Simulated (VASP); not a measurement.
# MgRh (Pm-3m) in VASP: further runs, part 2 of 2

VASP 6.6.1. The steps go on from the part before.

## (5) Relaxation of cell and atoms, PBEsol, target pressure 2 GPa, at which the enthalpy is minimised

This run uses another cell than the first one, of 14.66 Å³/atom.

The input, INCAR:

```
PREC = Accurate ; ENCUT = 600
EDIFF = 1E-6 ; ISMEAR = -1
SIGMA = 0.1 ; LREAL = F
LASPH = T ; NELM = 100
ALGO = Normal ; ISIF = 3
LWAVE = F ; LCHARG = F
GGA = PS ; IBRION = 2
NSW = 100 ; EDIFFG = -0.002
PSTRESS = 20.0
```

The input, KPOINTS:

```
Automatic mesh
0
Gamma
  16 16 16
```

The input, POSCAR:

```
MgRh
1.0
    3.0838921003      0.0000000000      0.0000000000
    0.0000000000      3.0838921003      0.0000000000
    0.0000000000      0.0000000000      3.0838921003
Mg Rh
1 1
Direct
    0.0000000000      0.0000000000      0.0000000000
    0.5000000000      0.5000000000      0.5000000000
```

Started as:

```console
cat potpaw_PBE.64/Mg/POTCAR potpaw_PBE.64/Rh_pv/POTCAR > POTCAR
mpirun -np 1 vasp_std > vasp.out
```

Wall time 89 s (1 thread of Intel Xeon 6975P-C (Granite Rapids), shared host); peak memory 0.22 GiB.

Results (log left out):

- Free energy: -10.6513 eV
- Relaxed volume: 14.46 Å³/atom
- Relaxed cell: a = 3.069 Å, b = 3.069 Å, c = 3.069 Å, α = 90.00°, β = 90.00°, γ = 90.00°
- Space group after relaxing (to 0.1 Å): Pm-3m (No. 221)
- Energy change on relaxing (the run minimises the enthalpy): +1.3 meV/atom
- Ionic steps: 6
- Pressure after relaxing: 2.0 GPa
- Band gap on the k mesh: zero (an odd number of electrons rules out a gap without spin polarisation)

The path:
```
step  energy change (eV)  largest force (eV/Å)  pressure (GPa)  volume (Å³)
   1              0.0000                0.0000            0.05        29.33
   2              0.0084                0.0000            3.61        28.58
   3              0.0027                0.0000            2.05        28.90
   4              0.0025                0.0000            1.97        28.91
   5              0.0026                0.0000            1.97        28.91
   6              0.0026                0.0000            1.99        28.91
```

Final structure:
```xyz
2
Lattice="3.0693 0.0000 0.0000 0.0000 3.0693 0.0000 0.0000 0.0000 3.0693" Properties=species:S:1:pos:R:3 pbc="T T T"
Mg    0.0000    0.0000    0.0000
Rh    1.5346    1.5346    1.5346
```

Levels at points of the mesh, in eV from the Fermi level:
| k point | band 7 | band 8 | band 9 | band 10 | band 11 | band 12 |
| --- | --- | --- | --- | --- | --- | --- |
| (0.00, 0.00, 0.00) | -0.21 | -0.21 | -0.21 | 8.46 | 8.46 | 8.46 |
| (0.50, 0.00, 0.00) | -1.30 | -1.30 | -0.07 | 1.76 | 9.26 | 11.89 |
| (0.50, 0.50, 0.00) | -1.15 | 0.68 | 0.68 | 0.70 | 4.69 | 7.62 |
| (0.50, 0.50, 0.50) | 0.76 | 0.76 | 4.60 | 4.60 | 4.60 | 7.73 |

Caveat: the cell is relaxed towards a set pressure, so the run minimises the enthalpy, not the energy; the PAW data sets were made with another functional, which shifts forces and pressure a little.

## (6) Relaxation of cell and atoms, PBEsol, target pressure 4 GPa, at which the enthalpy is minimised

This run uses another cell than the first one, of 14.66 Å³/atom.

The input, INCAR:

```
PREC     = Accurate       # precision mode
ENCUT    = 600            # plane-wave cutoff, eV
EDIFF    = 1E-6           # SCF threshold, eV
ISMEAR   = -1             # smearing method
SIGMA    = 0.1            # smearing width, eV
LREAL    = F              # projectors in reciprocal space
LASPH    = T              # aspherical terms in the spheres
NELM     = 100            # most SCF steps
ALGO     = Normal         # electronic algorithm
ISIF     = 3              # what is computed and relaxed
LWAVE    = F              # write WAVECAR
LCHARG   = F              # write CHGCAR
GGA      = PS             # functional
IBRION   = 2              # ionic algorithm
NSW      = 100            # ionic steps
EDIFFG   = -0.002         # ionic threshold
PSTRESS  = 40.0
```

KPOINTS is that of step 5.

POSCAR is that of step 5.

Potentials or basis: VASP PAW PBE potentials, release 64 (Mg, Rh_pv).

Started as:

```console
cat potpaw_PBE.64/Mg/POTCAR potpaw_PBE.64/Rh_pv/POTCAR > POTCAR
mpirun -np 1 vasp_std > vasp.out
```

OUTCAR:

```text
PREC = Accurate
   ENCUT = 600
   EDIFF = 1E-6
   ISMEAR = -1
   LREAL = F
   LASPH = T
   NELM = 100
   ISIF = 3
   GGA = PS
   IBRION = 2
   NSW = 100
   EDIFFG = -0.002
   PSTRESS = 40.0

 ion  position               nearest neighbor table
   1  0.000  0.000  0.000-   2 2.67   2 2.67   2 2.67   2 2.67   2 2.67   2 2.67   2 2.67   2 2.67

   2  0.500  0.500  0.500-   1 2.67   1 2.67   1 2.67   1 2.67   1 2.67   1 2.67   1 2.67   1 2.67

  LATTYP: Found a simple cubic cell.
 ALAT       =     3.0838921003

  Lattice vectors:

 A1 = (   3.0838921003,   0.0000000000,   0.0000000000)
 A2 = (   0.0000000000,   3.0838921003,   0.0000000000)
 A3 = (   0.0000000000,   0.0000000000,   3.0838921003)

Analysis of symmetry for initial positions (statically):
=====================================================================
 Subroutine PRICEL returns:
 Original cell was already a primitive cell.

 Routine SETGRP: Setting up the symmetry group for a
 simple cubic supercell.

 Subroutine GETGRP returns: Found 48 space group operations
 (whereof 48 operations were pure point group operations)
 out of a pool of 48 trial point group operations.

The static configuration has the point symmetry O_h .

Analysis of symmetry for dynamics (positions and initial velocities):
=====================================================================
 Subroutine PRICEL returns:
 Original cell was already a primitive cell.

 Routine SETGRP: Setting up the symmetry group for a
 simple cubic supercell.

 Subroutine GETGRP returns: Found 48 space group operations
 (whereof 48 operations were pure point group operations)
 out of a pool of 48 trial point group operations.

The dynamic configuration has the point symmetry O_h .

 Subroutine INISYM returns: Found 48 space group operations
 (whereof 48 operations are pure point group operations),
 and found     1 'primitive' translations

----------------------------------------------------------------------------------------

                                     Primitive cell

  volume of cell :      29.3290

  direct lattice vectors                    reciprocal lattice vectors
     3.083892100  0.000000000  0.000000000     0.324265560  0.000000000  0.000000000
     0.000000000  3.083892100  0.000000000     0.000000000  0.324265560  0.000000000
     0.000000000  0.000000000  3.083892100     0.000000000  0.000000000  0.324265560

  length of vectors
     3.083892100  3.083892100  3.083892100     0.324265560  0.324265560  0.324265560

  position of ions in fractional coordinates (direct lattice)
     0.000000000  0.000000000  0.000000000
     0.500000000  0.500000000  0.500000000

  ion indices of the primitive-cell ions
   primitive index   ion index
                 1           1
                 2           2

----------------------------------------------------------------------------------------

 KPOINTS: Automatic mesh

Automatic generation of k-mesh.
 Grid dimensions read from file:
 generate k-points for:   16   16   16

 Generating k-lattice:

  Cartesian coordinates                     Fractional coordinates (reciprocal lattice)
     0.020266598  0.000000000  0.000000000     0.062500000  0.000000000  0.000000000
     0.000000000  0.020266598  0.000000000     0.000000000  0.062500000  0.000000000
[... 49 lines left out ...]
   PREC   = accura    normal or accurate (medium, high low for compatibility)
   ISTART =      0    job   : 0-new  1-cont  2-samecut
   ICHARG =      2    charge: 1-file 2-atom 10-const
   ISPIN  =      1    spin polarized calculation?
   LNONCOLLINEAR =      F non collinear calculations
   LSORBIT =      F    spin-orbit coupling
   LASPH  =      T    aspherical Exc in radial PAW
   ENCUT  =  600.0 eV  44.10 Ry    6.64 a.u.   6.16  6.16  6.16*2*pi/ulx,y,z
   NELM   =    100;   NELMIN=  2; NELMDL= -5     # of ELM steps
   EDIFF  = 0.1E-05   stopping-criterion for ELM
   LREAL  =      F    real-space projection
   EDIFFG = -.2E-02   stopping-criterion for IOM
   NSW    =    100    number of steps for IOM
   IBRION =      2    ionic relax: 0-MD 1-quasi-New 2-CG
   NFREE  =      1    steps in history (QN), initial steepest desc. (CG)
   ISIF   =      3    stress and relaxation
   ISYM   =      2    0-nonsym 1-usesym 2-fastsym
   POTIM  = 0.5000    time-step for ionic-motion
   TEBEG  =    0.0;   TEEND  =   0.0 temperature during run
   PSTRESS=   40.0 pullay stress
   NELECT =      17.0000    total number of electrons
   NUPDOWN=      -1.0000    fix difference up-down
   EMIN   =  10.00;   EMAX   =-10.00  energy-range for DOS
   EFERMI =   0.00;   METHOD = LEGACY
   ISMEAR =    -1;   SIGMA  =   0.10  broadening in eV -4-tet -1-fermi 0-gaus
   EFERMI_NEDOS =   21; number of points for ismear=-14 and -15
   IALGO  =     38    algorithm
   IMIX   =      4    mixing-type and parameters
     AMIX     =   0.40;   BMIX     =  1.00
     AMIX_MAG =   1.60;   BMIX_MAG =  1.00
  volume/ion in A,a.u.               =      14.66        98.96
  Fermi-wavevector in a.u.,A,eV,Ry     =   1.364977  2.579432 25.349857  1.863162
  Thomas-Fermi vector in A             =   2.491246
   LORBIT       =      0    0 simple, 1 ext, 2 COOP (PROOUT), +10 PAW based schemes
   GGA     = PS    functional components
   LHFCALC =     F    Hartree Fock is set to
   AEXX    =    0.0000 exact exchange contribution
   IVDW    =     0    specifies the selected vdW correction
   LEPSILON=     F    determine dielectric tensor
   LRPA    =     F    only Hartree local field effects (RPA)
 conjugate gradient relaxation of ions
 non-spin polarized calculation
  energy-cutoff  :      600.00
  volume of cell :       29.33
 maximum number of plane-waves:       996
 NGX is ok and might be reduce to    28
   NGX = 13   NGY = 13   NGZ = 13

--------------------------------------- Ionic step        1  -------------------------------------------

 number of electron      17.0000003 magnetization

 Free energy of the ion-electron system (eV)
  ---------------------------------------------------
  ext. energy  EPLUGINS =         0.00000000
  ---------------------------------------------------
  free energy    TOTEN  =       -10.65388596 eV

  energy without entropy =      -10.60849091  energy(sigma->0) =      -10.63118843

------------------------ aborting loop because EDIFF is reached ----------------------------------------

  FORCE on cell =-STRESS in cart. coord.  units (eV):
  Direction    XX          YY          ZZ          XY          YZ          ZX
  --------------------------------------------------------------------------------------
  -------------------------------------------------------------------------------------
  Total        0.0089082      0.0089082      0.0089082     -0.0000000     -0.0000000      0.0000000
  in kB        0.4866323      0.4866323      0.4866323     -0.0000000     -0.0000000      0.0000000
  external PRESSURE =     -39.5133677 kB  Pullay stress =      40.0000000 kB
[... 215 lines left out ...]
--------------------------------------- Ionic step        7  -------------------------------------------

 number of electron      17.0000003 magnetization

 Free energy of the ion-electron system (eV)
  ---------------------------------------------------
  ext. energy  EPLUGINS =         0.00000000
  ---------------------------------------------------
  free energy    TOTEN  =       -10.64376240 eV

  energy without entropy =      -10.59996391  energy(sigma->0) =      -10.62186315

 E-fermi :   7.0883     XC(G=0): -12.0396

 val. band max:        7.0740699300   @ k =   0.4375   0.3750   0.3125
 cond. band min:       7.0919564950   @ k =   0.5000   0.4375   0.3750
 fundamental gap:      0.0178865650
 Fermi energy:         7.0882787191

 k-point     1 :       0.0000    0.0000    0.0000
  band No.  band energies     occupation
      1     -38.0932      2.00000
      2     -38.0932      2.00000
      3     -38.0932      2.00000
      4      -0.1464      2.00000
      5       3.9615      2.00000
      6       3.9615      2.00000
      7       6.8720      1.79377
      8       6.8720      1.79377
      9       6.8720      1.79377
     10      15.6380      0.00000
     11      15.6380      0.00000
     12      15.6380      0.00000
[... 331 lines left out ...]
 k-point    24 :       0.5000    0.1250    0.0000
  band No.  band energies     occupation
      1     -38.2015      2.00000
      2     -38.1005      2.00000
      3     -38.0835      2.00000
      4       3.0250      2.00000
      5       4.0978      2.00000
      6       4.6426      2.00000
      7       5.7812      2.00000
      8       6.1321      1.99986
      9       6.8385      1.84794
     10       8.8892      0.00000
     11      16.3586      0.00000
     12      17.5606      0.00000

 [... further k-points ...]

------------------------ aborting loop because EDIFF is reached ----------------------------------------

  FORCE on cell =-STRESS in cart. coord.  units (eV):
  Direction    XX          YY          ZZ          XY          YZ          ZX
  --------------------------------------------------------------------------------------
  -------------------------------------------------------------------------------------
  Total        0.7092354      0.7092354      0.7092354     -0.0000000      0.0000000     -0.0000000
  in kB       39.8664820     39.8664820     39.8664820     -0.0000000      0.0000000     -0.0000000
  external PRESSURE =      -0.1335180 kB  Pullay stress =      40.0000000 kB
[... 21 lines left out ...]
  energy  without entropy=      -10.5999639070  energy(sigma->0) =      -10.62186315

  enthalpy is  TOTEN    =        -9.9321516375 eV   P V=        0.7116107638

 reached required accuracy - stopping structural energy minimisation
```

Wall time 1.9 min (1 thread of Intel Xeon 6975P-C (Granite Rapids), shared host); peak memory 0.23 GiB.

What came out:

```
Free energy                                                : -10.6438 eV
Relaxed volume                                             : 14.25 Å³/atom
Relaxed cell                                               : a = 3.055 Å, b = 3.055 Å, c = 3.055 Å, α = 90.00°, β = 90.00°, γ = 90.00°
Space group after relaxing (to 0.1 Å)                      : Pm-3m (No. 221)
Energy change on relaxing (the run minimises the enthalpy) : +5.1 meV/atom
Ionic steps                                                : 7
Pressure after relaxing                                    : 4.0 GPa
Band gap on the k mesh                                     : zero (an odd number of electrons rules out a gap without spin polarisation)
```

Step by step:
| step | energy change (eV) | largest force (eV/Å) | pressure (GPa) | volume (Å³) |
| --- | --- | --- | --- | --- |
| 1 | 0.0000 | 0.0000 | 0.05 | 29.33 |
| 2 | 0.0349 | 0.0000 | 7.71 | 27.82 |
| 3 | 0.0102 | 0.0000 | 3.97 | 28.50 |
| 4 | 0.0106 | 0.0000 | 4.04 | 28.49 |
| 5 | 0.0103 | 0.0000 | 4.03 | 28.50 |
| 6 | 0.0094 | 0.0000 | 3.82 | 28.53 |
| 7 | 0.0101 | 0.0000 | 3.99 | 28.50 |

Final structure:
```cif
data_structure
_symmetry_space_group_name_H-M 'P 1'
_symmetry_Int_Tables_number 1
_cell_length_a 3.0547
_cell_length_b 3.0547
_cell_length_c 3.0547
_cell_angle_alpha 90.000
_cell_angle_beta 90.000
_cell_angle_gamma 90.000
_cell_volume 28.50
loop_
_atom_site_label
_atom_site_type_symbol
_atom_site_fract_x
_atom_site_fract_y
_atom_site_fract_z
_atom_site_occupancy
Mg1 Mg 0.00000 0.00000 0.00000 1
Rh1 Rh 0.50000 0.50000 0.50000 1
```

Caveat: the cell is relaxed towards a set pressure, so the run minimises the enthalpy, not the energy; the PAW data sets were made with another functional, which shifts forces and pressure a little.

## (7) Overview

| task | cell | cutoff (eV) | gap on the mesh (eV) | pressure (GPa) |
| --- | --- | --- | --- | --- |
| single point | a = 3.076 Å, 2 atoms | 520 | none | 1.1 |
| single point | a = 3.084 Å, 2 atoms | 520 | none | 0.1 |
| relaxation of cell and atoms | relaxed to 1 GPa from a = 3.084 Å, 2 atoms | 600 | none | 1.0 |
| relaxation of cell and atoms | relaxed to 2 GPa from a = 3.084 Å, 2 atoms | 600 | none | 2.0 |
| relaxation of cell and atoms | relaxed to 4 GPa from a = 3.084 Å, 2 atoms | 600 | none | 4.0 |

Alike in all rows: level PBEsol; potentials or basis VASP PAW PBE potentials, release 64 (Mg, Rh_pv); no spin polarisation; k mesh 16 × 16 × 16; smearing fermi-dirac 0.1 eV.

Caveats: the PAW data sets were made with another functional, which shifts forces and pressure a little; the cell is relaxed towards a set pressure, so the run minimises the enthalpy, not the energy (at least some runs).

Total energies depend on the potentials used, so only differences within one code and one set of settings carry meaning.
